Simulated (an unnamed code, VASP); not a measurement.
## NdN: VASP beside the unnamed code

One calculation is typed for both programs; each brings its own data sets and cutoff. How far apart do they land?

Method: plane waves, with VASP 6.6.1 beside it; band structure at PBE, band structure at r2SCAN and band structure at LDA, in the unnamed code.

In doubt: a part-filled 4f shell, where there is one, can sit in one of many states, so energies may not be the lowest and differences between runs may mislead; derivatives with an open 4f shell can jump between states, which bears on forces and vibrations.

## (1) Starting point

Symmetry: Fm-3m, No. 225, cubic system. Conventional cell: a = 5.132 Å, b = 5.132 Å, c = 5.132 Å, α = 90.00°, β = 90.00°, γ = 90.00°. Nearest to Nd lie 6 N at 2.57 Å. N has 6 Nd at 2.57 Å nearest. Farther neighbours and most contacts between anions are not listed.

## (2) VASP: band structure, PBE

The same path points are solved in both programs, so levels can be compared one by one.

Lines of VASP's logs that name or quote its potential files are left out.

INCAR reads:

```
SYSTEM = NdN
PREC = Accurate
ENCUT = 460
EDIFF = 1E-06
NELM = 100
ISMEAR = 0
SIGMA = 0.03
LREAL = .FALSE.
ALGO = Normal
GGA = PE
NBANDS = 22
ISPIN = 2
MAGMOM = 3 0
LMAXMIX = 6
LORBIT = 11
LWAVE = .FALSE.
LCHARG = .FALSE.
KPAR = 4
```

POSCAR reads:

```
NdN
1.0
    0.0000000000      2.5660000000      2.5660000000
    2.5660000000      0.0000000000      2.5660000000
    2.5660000000      2.5660000000      0.0000000000
Nd N
1 1
Direct
    0.5000000000      0.5000000000      0.5000000000
    0.0000000000      0.0000000000      0.0000000000
```

KPOINTS reads:

```
Automatic mesh
0
Gamma
8 8 8
0 0 0
```

KPOINTS_OPT reads:

```
Line mode
10
Line-mode
Reciprocal
  0.00000000   0.00000000   0.00000000 GAMMA
  0.50000000   0.00000000   0.50000000 X

  0.50000000   0.00000000   0.50000000 X
  0.50000000   0.25000000   0.75000000 W

  0.50000000   0.25000000   0.75000000 W
  0.37500000   0.37500000   0.75000000 K

  0.37500000   0.37500000   0.75000000 K
  0.00000000   0.00000000   0.00000000 GAMMA

  0.00000000   0.00000000   0.00000000 GAMMA
  0.50000000   0.50000000   0.50000000 L

  0.50000000   0.50000000   0.50000000 L
  0.62500000   0.25000000   0.62500000 U

  0.62500000   0.25000000   0.62500000 U
  0.50000000   0.25000000   0.75000000 W

  0.50000000   0.25000000   0.75000000 W
  0.50000000   0.50000000   0.50000000 L

  0.50000000   0.50000000   0.50000000 L
  0.37500000   0.37500000   0.75000000 K

  0.62500000   0.25000000   0.62500000 U
  0.50000000   0.00000000   0.50000000 X
```

PAW data sets: Nd and N (PBE family, release 64).

Run with:

```
> mpirun -np 4 vasp_std
```

Numbers of over 12 decimals in the logs are rounded to 6 here.

The log of the run:

```text
[banner, memory and clock lines left out]
running    4 mpi-ranks, on    1 nodes
 distrk:  each k-point on    1 cores,    4 groups
 distr:  one band on    1 cores,    1 groups

 POSCAR found type information on POSCAR NdN
 POSCAR found :  2 types and       2 ions
 LDA part: xc-table for (Slater+PW92), standard interpolation
 POSCAR, INCAR and KPOINTS ok, starting setup
 FFT: planning ... GRIDC
 FFT: planning ... GRID_SOFT
 FFT: planning ... GRID
 WAVECAR not read
 entering main loop
       N       E                     dE             d eps       ncg     rms          rms(c)
DAV:   1     0.961255417949E+02    0.96126E+02   -0.69608E+03  3584   0.205E+03
DAV:   2    -0.126347802374E+02   -0.10876E+03   -0.96433E+02  4050   0.294E+02
DAV:   3    -0.222532870944E+02   -0.96185E+01   -0.94276E+01  4176   0.101E+02
DAV:   4    -0.226652656016E+02   -0.41198E+00   -0.40856E+00  4168   0.109E+01
DAV:   5    -0.227520810202E+02   -0.86815E-01   -0.86725E-01  3808   0.281E+00    0.366E+01
DAV:   6    -0.576914295897E+02   -0.34939E+02   -0.17961E+02  3792   0.159E+02    0.861E+01
DAV:   7    -0.172028091623E+02    0.40489E+02   -0.12740E+02  3308   0.122E+02    0.457E+01
DAV:   8    -0.179436398819E+02   -0.74083E+00   -0.35673E+00  4432   0.163E+01    0.418E+01
DAV:   9    -0.189140992648E+02   -0.97046E+00   -0.11048E+00  4028   0.133E+01    0.772E+01
DAV:  10    -0.169824000567E+02    0.19317E+01   -0.10440E+01  4054   0.348E+01    0.420E+01
DAV:  11    -0.173099594522E+02   -0.32756E+00   -0.81670E-01  3704   0.878E+00    0.915E+00
DAV:  12    -0.172793134803E+02    0.30646E-01   -0.15008E-01  3920   0.626E+00    0.401E+00
DAV:  13    -0.172767211411E+02    0.25923E-02   -0.23861E-02  4434   0.184E+00    0.328E+00
DAV:  14    -0.172694137111E+02    0.73074E-02   -0.15755E-02  4228   0.195E+00    0.497E+00
[...]
DAV:  19    -0.172740599325E+02   -0.20403E-02   -0.66916E-04  3374   0.259E-01    0.203E-01
DAV:  20    -0.172740089365E+02    0.50996E-04   -0.10090E-03  3692   0.322E-01    0.434E-01
DAV:  21    -0.172743036706E+02   -0.29473E-03   -0.75726E-05  3384   0.122E-01    0.205E-01
DAV:  22    -0.172743086943E+02   -0.50238E-05   -0.89203E-06  4320   0.344E-02    0.180E-01
DAV:  23    -0.172742986655E+02    0.10029E-04   -0.48580E-05  3714   0.110E-01    0.833E-02
DAV:  24    -0.172743111402E+02   -0.12475E-04   -0.44670E-06  3894   0.244E-02    0.151E-02
DAV:  25    -0.172743136125E+02   -0.24723E-05   -0.36119E-07  1436   0.124E-02    0.415E-02
DAV:  26    -0.172743135326E+02    0.79878E-07   -0.10841E-07  1372   0.103E-02
   1 F= -.17274314E+02 E0= -.17271516E+02  d E =-.559508E-02  mag=     3.0000
 Start KPOINTS_OPT (optional k-point list driver)
k-point batch [1-29\100]
       N       E                     dE             ncg
DAV:   1    -0.125501480490E+03   -0.17374E+05     3604
DAV:   2    -0.286114349972E+04   -0.27356E+04     4076
DAV:   3    -0.311739229773E+04   -0.25625E+03     4152
DAV:   4    -0.312796768210E+04   -0.10575E+02     4022
DAV:   5    -0.313150988458E+04   -0.35422E+01     3828
DAV:   6    -0.313158244081E+04   -0.72556E-01     3910
DAV:   7    -0.313158648422E+04   -0.40434E-02     3570
DAV:   8    -0.313158663666E+04   -0.15244E-03     2966
DAV:   9    -0.313158666134E+04   -0.24677E-04     3180
DAV:  10    -0.313158666249E+04   -0.11565E-05     2218
DAV:  11    -0.313158666256E+04   -0.71329E-07     1942
[...]
k-point batch [88-100\100]
       N       E                     dE             ncg
DAV:   1     0.102178717021E+05   -0.90347E+04     1630
DAV:   2     0.904304609956E+04   -0.11748E+04     1836
DAV:   3     0.893030529916E+04   -0.11274E+03     1928
DAV:   4     0.892595028566E+04   -0.43550E+01     1764
DAV:   5     0.892442448976E+04   -0.15258E+01     1832
DAV:   6     0.892439864224E+04   -0.25848E-01     1654
DAV:   7     0.892439688819E+04   -0.17541E-02     1682
DAV:   8     0.892439683097E+04   -0.57217E-04     1252
DAV:   9     0.892439681977E+04   -0.11197E-04     1472
DAV:  10     0.892439681950E+04   -0.27496E-06     1034
```

Parts of OUTCAR (step 2):

```text
ion  position               nearest neighbor table
   1  0.500  0.500  0.500-   2 2.57   2 2.57   2 2.57   2 2.57   2 2.57   2 2.57
   2  0.000  0.000  0.000-   1 2.57   1 2.57   1 2.57   1 2.57   1 2.57   1 2.57

  LATTYP: Found a face centered cubic cell.
 ALAT       =     5.1320000000

 Subroutine GETGRP returns: Found 48 space group operations
 (whereof 48 operations were pure point group operations)

The static configuration has the point symmetry O_h .

 Found     29 irreducible k-points:

   k-points           NKPTS =     29   k-points in BZ     NKDIM =     29   number of bands    NBANDS=     22

   dimension x,y,z NGX =    28 NGY =   28 NGZ =   28
   dimension x,y,z NGXF=    56 NGYF=   56 NGZF=   56

   ENCUT  =  460.0 eV  33.81 Ry    5.81 a.u.   6.35  6.35  6.35*2*pi/ulx,y,z

   NELECT =      19.0000    total number of electrons

 k-points in reciprocal lattice and weights: Automatic mesh
   0.00000000  0.00000000  0.00000000       0.002
   0.12500000  0.00000000  0.00000000       0.016
   0.25000000  0.00000000  0.00000000       0.016
   0.37500000  0.00000000  0.00000000       0.016
   0.50000000  0.00000000  0.00000000       0.008
   0.12500000  0.12500000  0.00000000       0.012
   0.25000000  0.12500000  0.00000000       0.047
   0.37500000  0.12500000  0.00000000       0.047
   0.50000000  0.12500000  0.00000000       0.047
[...]
-0.37500000  0.50000000  0.12500000       0.023
  -0.25000000  0.50000000  0.25000000       0.012

 average (electrostatic) potential at core
       1 -55.8478       2 -62.0061

 E-fermi :   5.4581

 spin component 1
 k-point     1 :       0.0000    0.0000    0.0000
  band No.  band energies     occupation
    ...
      8       4.0310      1.00000
      9       5.4249      0.94136
     10       5.4249      0.94136
     11       5.4249      0.94132
     12       5.4529      0.59672
     13       6.9689      0.00000
     14       6.9689      0.00000
     15       6.9689      0.00000
     16       7.8229      0.00000
     17       7.8229      0.00000
    ...

 k-point     2 :       0.1250    0.0000    0.0000
  band No.  band energies     occupation
    ...
      8       3.8680      1.00000
      9       5.3621      1.00000
     10       5.3621      1.00000
     11       5.4266      0.93165
     12       5.4367      0.84419
     13       6.3782      0.00000
     14       6.5164      0.00000
     15       6.5164      0.00000
     16       8.2011      0.00000
     17       8.2823      0.00000
    ...

 k-point     3 :       0.2500    0.0000    0.0000
  band No.  band energies     occupation
    ...
      8       3.4539      1.00000
      9       5.2533      1.00000
     10       5.2533      1.00000
     11       5.4301      0.90662
     12       5.4380      0.82851
     13       5.9738      0.00000
     14       6.0122      0.00000
     15       6.0122      0.00000
     16       8.8124      0.00000
     17       9.3206      0.00000
    ...

 k-point     4 :       0.3750    0.0000    0.0000
  band No.  band energies     occupation
    ...
      7       3.0455      1.00000
      8       3.0455      1.00000
      9       5.1774      1.00000
     10       5.1774      1.00000
     11       5.4335      0.87764
     12       5.4974      0.03201
     13       5.7774      0.00000
     14       5.7774      0.00000
     15       5.8701      0.00000
     16       9.6430      0.00000
    ...

 k-point     5 :       0.5000    0.0000    0.0000
  band No.  band energies     occupation
    ...
      7       2.8834      1.00000
      8       2.8834      1.00000
      9       5.1518      1.00000
     10       5.1518      1.00000
     11       5.4350      0.86216
     12       5.5297      0.00037
     13       5.7149      0.00000
     14       5.7149      0.00000
     15       5.8619      0.00000
     16      10.1977      0.00000
    ...

 k-point     6 :       0.1250    0.1250    0.0000
  band No.  band energies     occupation
    ...
      8       4.0172      1.00000
      9       5.3712      0.99998
     10       5.3712      0.99998
     11       5.3801      0.99988
     12       5.4233      0.94952
     13       6.2238      0.00000
     14       6.6500      0.00000
     15       6.6500      0.00000
     16       7.3291      0.00000
     17       8.8846      0.00000
    ...

  Total       -1.1359246     -1.1359246     -1.1359246      0.0000000      0.0000000     -0.0000000
  in kB      -53.8592291    -53.8592291    -53.8592291      0.0000000      0.0000000     -0.0000000
  external PRESSURE =     -53.8592291 kB  Pullay stress =       0.0000000 kB

  energy-cutoff  :      460.00
  volume of cell :       33.79
      direct lattice vectors                 reciprocal lattice vectors
     0.000000000  2.566000000  2.566000000    -0.194855807  0.194855807  0.194855807
     2.566000000  0.000000000  2.566000000     0.194855807 -0.194855807  0.194855807
     2.566000000  2.566000000  0.000000000     0.194855807  0.194855807 -0.194855807

 POSITION                                       TOTAL-FORCE (eV/Angst)
 -----------------------------------------------------------------------------------
      2.56600      2.56600      2.56600         0.000000      0.000000     -0.000000
      0.00000      0.00000      0.00000        -0.000000     -0.000000      0.000000
 -----------------------------------------------------------------------------------
    total drift:                                0.000000      0.000000      0.000000

  FREE ENERGIE OF THE ION-ELECTRON SYSTEM (eV)
  ---------------------------------------------------
  free  energy   TOTEN  =       -17.2743135326 eV

  energy  without entropy=      -17.2687184492  energy(sigma->0) =      -17.27151599

 total charge
# of ion       s       p       d       f       tot
--------------------------------------------------
    1        1.982   5.420   0.544   3.092  11.039
    2        1.265   2.327   0.000   0.000   3.592
--------------------------------------------------
tot          3.248   7.747   0.544   3.092  14.631

 magnetization (x)
# of ion       s       p       d       f       tot
--------------------------------------------------
    1       -0.013  -0.114   0.086   2.893   2.852
    2       -0.010  -0.170   0.000   0.000  -0.180
--------------------------------------------------
tot         -0.023  -0.284   0.086   2.893   2.672

[... 6 further parts left out ...]
```

The cell holds one magnetic atom, so no antiferromagnetic order fits into it. Without U or exact exchange the f electrons of Nd come out too delocalised, which can shrink the cell and pin f bands at the Fermi level.

[end of part 1 of 3]

[Lines on the potential files, build, host, timing and source positions are cut from VASP's logs without a mark.]

[Logs are printed without paths, hosts, clocks, repeated set-up lines and the standing remarks that a program may print on its own settings, such as how far it seeks lower states.]

[Hosts, paths, dates, database ids (printed as entryN), source tags and the programs' standing remarks are cut or masked in the printed files.]
